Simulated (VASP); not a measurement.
# Ga3O4 (a cell with a defect) in VASP: further runs, part 3 of 3

VASP 6.6.1. The steps go on from the part before.

### 4 Single point, LDA

File INCAR:

```
  ALGO = Normal
  EDIFF = 1E-6
  ENCUT = 520
  GGA_COMPAT = F
  ISIF = 2
  ISMEAR = -1
  LASPH = T
  LCHARG = F
  LREAL = F
  LWAVE = F
  NBANDS = 146
  NELECT = 248.0
  NELM = 120
  PREC = Accurate
  SIGMA = 0.01
```

File KPOINTS:

```
Automatic mesh
0
Gamma
  1 1 1
  0.25 0.25 0.25
```

File POSCAR:

```
Ga3O4
1.0
    0.0000000000      9.2496621786      0.0000000000
   -1.3977182419      0.0000000000      5.7085775531
    6.2279771498     -1.5416103631      0.0067278629
Ga O
12 16
Direct
    0.1110468610      0.7081590658      0.6833551956
    0.1960411370      0.3312312898      0.3706857492
    0.3141980910      0.1775974614      0.8580500532
    0.0240221591      0.8160466957      0.1716426796
    0.4570378948      0.6691587906      0.7212481970
    0.5811822509      0.3142279936      0.3094953448
    0.6160155193      0.1692477900      0.7773775997
    0.3332633453      0.6635640412      0.1142283366
    0.7979183670      0.7126963919      0.6985461571
    0.8799587060      0.3402497717      0.2321656762
    0.9026882862      0.2003311276      0.6739152691
    0.6998349221      0.8046246503      0.2016774880
    0.1774252661      0.8296706393      0.0290019309
    0.3091301961      0.3698711327      1.1710633766
    0.2705781106      0.4249509322      0.6916310012
    0.0562642749      0.5780778122      0.3348824835
    0.0332868584      0.1305598691      0.3254139615
    0.2875771745      0.8772740712      0.6715246256
    0.5024951030      0.7253922866      0.0371429191
    0.5159414347      0.2038444333      0.9996181450
    0.5383644610      0.3734924639      0.5892215124
    0.6022994126      0.8442416257      0.6441180296
    0.8263897811      0.7605023735      0.0137124988
    0.8125912748      0.2516179482      0.9214803427
    0.9566993877      0.4956008783      0.6917526975
    0.7346476008      0.5543026722      0.3448708233
    0.7445851149      0.1165641552      0.3719584308
    0.9524905311      0.9082168862      0.6670617885
```

Potentials or basis: VASP PAW LDA potentials, release 64 (Ga_d, O).

Launch:

```
$ cat potpaw_LDA.64/Ga_d/POTCAR potpaw_LDA.64/O/POTCAR > POTCAR
$ mpirun -np 1 vasp_std > vasp.out
```

OUTCAR:

```text
EDIFF = 1E-6
   ENCUT = 520
   ISIF = 2
   ISMEAR = -1
   LASPH = T
   LREAL = F
   NELECT = 248.0
   NELM = 120
   PREC = Accurate

 ion  position               nearest neighbor table
   1  0.111  0.708  0.683-  28 1.88  25 1.92  18 1.94  13 2.10  16 2.12  15 2.23   2 2.87
   2  0.196  0.331  0.371-  17 1.84  14 1.89  15 1.95  16 1.96  10 2.85   1 2.87
   3  0.314  0.178  0.858-  20 1.86  18 1.87  15 1.98  14 2.08
   4  0.024  0.816  0.172-  23 1.85  13 1.87  17 1.88  16 1.91
   5  0.457  0.669  0.721-  22 1.91  19 1.92  21 1.98  18 2.00  15 2.19
   6  0.581  0.314  0.309-  21 1.89  20 1.89  27 1.93  26 1.94
   7  0.616  0.169  0.777-  24 1.84  20 1.85  22 1.90  21 1.91  11 2.90
   8  0.333  0.664  0.114-  13 1.79  19 1.81  14 1.87
   9  0.798  0.713  0.699-  28 1.91  23 1.93  25 1.95  22 1.95  26 2.18
  10  0.880  0.340  0.232-  24 1.89  17 1.95  26 1.99  16 2.03  27 2.28   2 2.85
  11  0.903  0.200  0.674-  28 1.77  25 1.78  24 1.93  27 2.08   7 2.90
  12  0.700  0.805  0.202-  23 1.85  19 1.87  27 1.89  26 1.90
  13  0.177  0.830  0.029-   8 1.79   4 1.87   1 2.10
  14  0.309  0.370  0.171-   8 1.87   2 1.89   3 2.08
  15  0.271  0.425  0.692-   2 1.95   3 1.98   5 2.19   1 2.23
  16  0.056  0.578  0.335-   4 1.91   2 1.96  10 2.03   1 2.12
  17  0.033  0.131  0.325-   2 1.84   4 1.88  10 1.95
  18  0.288  0.877  0.672-   3 1.87   1 1.94   5 2.00
  19  0.502  0.725  0.037-   8 1.81  12 1.87   5 1.92
  20  0.516  0.204  1.000-   7 1.85   3 1.86   6 1.89
  21  0.538  0.373  0.589-   6 1.89   7 1.91   5 1.98
  22  0.602  0.844  0.644-   7 1.90   5 1.91   9 1.95
  23  0.826  0.761  0.014-  12 1.85   4 1.85   9 1.93
  24  0.813  0.252  0.921-   7 1.84  10 1.89  11 1.93
  25  0.957  0.496  0.692-  11 1.78   1 1.92   9 1.95
  26  0.735  0.554  0.345-  12 1.90   6 1.94  10 1.99   9 2.18
  27  0.745  0.117  0.372-  12 1.89   6 1.93  11 2.08  10 2.28
  28  0.952  0.908  0.667-  11 1.77   1 1.88   9 1.91

  LATTYP: Found a triclinic cell.
 ALAT       =     5.8771995001
 B/A-ratio  =     1.6412011400
 C/A-ratio  =     2.7541529841
 COS(alpha) =     0.0064926566
 COS(beta)  =     0.5439765010
 COS(gamma) =     0.7621873503

  Lattice vectors:

 A1 = (   1.3977182419,   0.0000000000,  -5.7085775531)
 A2 = (   7.6256953917,  -1.5416103631,  -5.7018496902)
 A3 = (  -9.6605178158,  -6.1664414524, -11.4306108320)

Analysis of symmetry for initial positions (statically):
=====================================================================
 Subroutine PRICEL returns:
 Original cell was already a primitive cell.

 Routine SETGRP: Setting up the symmetry group for a
 triclinic supercell.

 Subroutine GETGRP returns: Found  1 space group operations
 (whereof  1 operations were pure point group operations)
 out of a pool of  2 trial point group operations.

The static configuration has the point symmetry C_1 .

Analysis of symmetry for dynamics (positions and initial velocities):
=====================================================================
 Subroutine PRICEL returns:
 Original cell was already a primitive cell.

 Routine SETGRP: Setting up the symmetry group for a
 triclinic supercell.

 Subroutine GETGRP returns: Found  1 space group operations
 (whereof  1 operations were pure point group operations)
 out of a pool of  2 trial point group operations.

The dynamic configuration has the point symmetry C_1 .

[... 102 lines left out ...]

 Found      1 irreducible k-points:

 Following reciprocal coordinates:
            Coordinates               Weight
  0.250000  0.250000  0.250000      2.000000
   k-points           NKPTS =      1   k-points in BZ     NKDIM =      1   number of bands    NBANDS=    146
   number of dos      NEDOS =    301   number of ions     NIONS =     28
   total plane-waves  NPLWV = 161280
   dimension x,y,z NGX =    70 NGY =   48 NGZ =   48
   dimension x,y,z NGXF=   140 NGYF=   96 NGZF=   96
   ions per type =              12  16
   NGX,Y,Z   is equivalent  to a cutoff of  12.58, 13.58, 12.44 a.u.
   NGXF,Y,Z  is equivalent  to a cutoff of  25.16, 27.16, 24.87 a.u.
 SYSTEM =  unknown system
   PREC   = accura    normal or accurate (medium, high low for compatibility)
   ISTART =      0    job   : 0-new  1-cont  2-samecut
   ICHARG =      2    charge: 1-file 2-atom 10-const
   ISPIN  =      1    spin polarized calculation?
   LNONCOLLINEAR =      F non collinear calculations
   LSORBIT =      F    spin-orbit coupling
   LASPH  =      T    aspherical Exc in radial PAW
   ENCUT  =  520.0 eV  38.22 Ry    6.18 a.u.  17.20 10.93 11.93*2*pi/ulx,y,z
   NELM   =    120;   NELMIN=  2; NELMDL= -5     # of ELM steps
   EDIFF  = 0.1E-05   stopping-criterion for ELM
   LREAL  =      F    real-space projection
   EDIFFG = 0.1E-04   stopping-criterion for IOM
   NSW    =      0    number of steps for IOM
   IBRION =     -1    ionic relax: 0-MD 1-quasi-New 2-CG
   NFREE  =      0    steps in history (QN), initial steepest desc. (CG)
   ISIF   =      2    stress and relaxation
   ISYM   =      2    0-nonsym 1-usesym 2-fastsym
   POTIM  = 0.5000    time-step for ionic-motion
   TEBEG  =    0.0;   TEEND  =   0.0 temperature during run
   PSTRESS=    0.0 pullay stress
   NELECT =     248.0000    total number of electrons
   NUPDOWN=      -1.0000    fix difference up-down
   EMIN   =  10.00;   EMAX   =-10.00  energy-range for DOS
   EFERMI =   0.00;   METHOD = LEGACY
   ISMEAR =    -1;   SIGMA  =   0.01  broadening in eV -4-tet -1-fermi 0-gaus
   EFERMI_NEDOS =   21; number of points for ismear=-14 and -15
   IALGO  =     38    algorithm
   IMIX   =      4    mixing-type and parameters
     AMIX     =   0.40;   BMIX     =  1.00
     AMIX_MAG =   1.60;   BMIX_MAG =  1.00
  volume/ion in A,a.u.               =      11.75        79.28
  Fermi-wavevector in a.u.,A,eV,Ry     =   1.490002  2.815695 30.206374  2.220106
  Thomas-Fermi vector in A             =   2.602839
   LORBIT       =      0    0 simple, 1 ext, 2 COOP (PROOUT), +10 PAW based schemes
   GGA     = CA    functional components
   LHFCALC =     F    Hartree Fock is set to
   AEXX    =    0.0000 exact exchange contribution
   IVDW    =     0    specifies the selected vdW correction
   LEPSILON=     F    determine dielectric tensor
   LRPA    =     F    only Hartree local field effects (RPA)
 non-spin polarized calculation
  energy-cutoff  :      520.00
  volume of cell :      328.94
 maximum number of plane-waves:      8866
 NGX is ok and might be reduce to    70
   NGX = 35   NGY = 21   NGZ = 23

 number of electron     247.9999989 magnetization

 Free energy of the ion-electron system (eV)
  ---------------------------------------------------
  ext. energy  EPLUGINS =         0.00000000
  ---------------------------------------------------
  free energy    TOTEN  =      -202.25693160 eV

  energy without entropy =     -202.25693160  energy(sigma->0) =     -202.25693160

 E-fermi :   2.9614     XC(G=0): -11.4078

 val. band max:        2.7041875581   @ k =   0.2500   0.2500   0.2500
 cond. band min:       5.4997656180   @ k =   0.2500   0.2500   0.2500
 fundamental gap:      2.7955780599
 Fermi energy:         2.9614231627

 k-point     1 :       0.2500    0.2500    0.2500
  band No.  band energies     occupation
      1     -15.5323      2.00000
      2     -15.2527      2.00000
      3     -15.1552      2.00000
      4     -14.8985      2.00000
      5     -14.8376      2.00000
      6     -14.7020      2.00000
[... 128 lines left out ...]
    135       9.0796      0.00000
    136       9.4328      0.00000
 [bands above 136 left out]

------------------------ aborting loop because EDIFF is reached ----------------------------------------

  FORCE on cell =-STRESS in cart. coord.  units (eV):
  Direction    XX          YY          ZZ          XY          YZ          ZX
  --------------------------------------------------------------------------------------
  -------------------------------------------------------------------------------------
  Total      -65.8731446    -46.8343407    -52.1081749     -0.3876483     -0.8692520     -3.2086483
  in kB     -320.8509549   -228.1178930   -253.8053677     -1.8881341     -4.2339005    -15.6284914
  external PRESSURE =    -267.5914052 kB  Pullay stress =       0.0000000 kB

 VOLUME and BASIS-vectors are now :
 -----------------------------------------------------------------------------
  energy-cutoff  :      520.00
  volume of cell :      328.94
      direct lattice vectors                 reciprocal lattice vectors
     0.000000000  9.249662179  0.000000000     0.026753887  0.108112056  0.006550563
    -1.397718242  0.000000000  5.708577553    -0.000189185  0.000000000  0.175128666
     6.227977150 -1.541610363  0.006727863     0.160523321  0.000000000  0.039303377

 POSITION                                       TOTAL-FORCE (eV/Angst)
 -----------------------------------------------------------------------------------
      3.26611     -0.02632      4.04718        -0.021227     -0.142502      0.034289
      1.84565      1.24186      1.89335        -0.021509     -0.220880      0.148135
      5.09568      1.58345      1.01960         0.022843      0.271309      0.043332
     -0.07162     -0.04241      4.65962        -0.017456     -0.051653      0.050742
      3.55662      3.11556      3.82480         0.099278      0.026027      0.033766
      1.48833      4.89862      1.79588         0.011235      0.228901      0.013664
[... 20 lines left out ...]
      2.15362      6.31375      0.66792        -0.072340     -0.019353      0.046862
      2.88501      7.78187      5.18911         0.057574     -0.114975     -0.080975
 -----------------------------------------------------------------------------------
    total drift:                                0.000470     -0.001985     -0.001710

  FREE ENERGIE OF THE ION-ELECTRON SYSTEM (eV)
  ---------------------------------------------------
  free  energy   TOTEN  =      -202.2569316028 eV

  energy  without entropy=     -202.2569316028  energy(sigma->0) =     -202.25693160
```

Wall time 2.5 min (1 thread of Intel Xeon 8481C, shared host); peak memory 0.29 GiB.

Results:

```
Free energy   : -202.2569 eV
Largest force : 0.382 eV/Å
```

Forces in eV/Å, atoms in the order of the input:
```
Ga  -0.021 -0.143  0.034
Ga  -0.022 -0.221  0.148
Ga   0.023  0.271  0.043
Ga  -0.017 -0.052  0.051
Ga   0.099  0.026  0.034
Ga   0.011  0.229  0.014
Ga   0.112  0.028  0.008
Ga  -0.238  0.038 -0.106
Ga   0.025  0.170  0.088
Ga   0.003  0.036 -0.001
Ga   0.002 -0.119 -0.019
Ga  -0.065  0.045 -0.080
O    0.056 -0.043 -0.306
O   -0.072  0.008  0.138
O   -0.104  0.057  0.021
O    0.055 -0.032 -0.082
O   -0.196  0.043  0.091
O    0.364 -0.092 -0.071
O   -0.062 -0.031 -0.063
O   -0.087 -0.068  0.062
O    0.018  0.082  0.036
O    0.309  0.048  0.003
O    0.066  0.065  0.055
O   -0.084 -0.102 -0.055
O   -0.122 -0.102  0.059
O   -0.038 -0.010 -0.069
O   -0.072 -0.019  0.047
O    0.058 -0.115 -0.081
```

Levels at points of the mesh, in eV from the Fermi level:
```
           k point  band 122  band 123  band 124  band 125  band 126  band 127
(0.25, 0.25, 0.25)     -0.68     -0.55     -0.26      2.54      3.50      3.81
```

Caveat: the k points lie up to 1.10 Å⁻¹ apart, too coarse for converged energies, forces and pressures; the cell carries a net charge on a neutralising background, which shifts energy and pressure; the cell is charged against a uniform background, so pressure and absolute levels hang on convention.
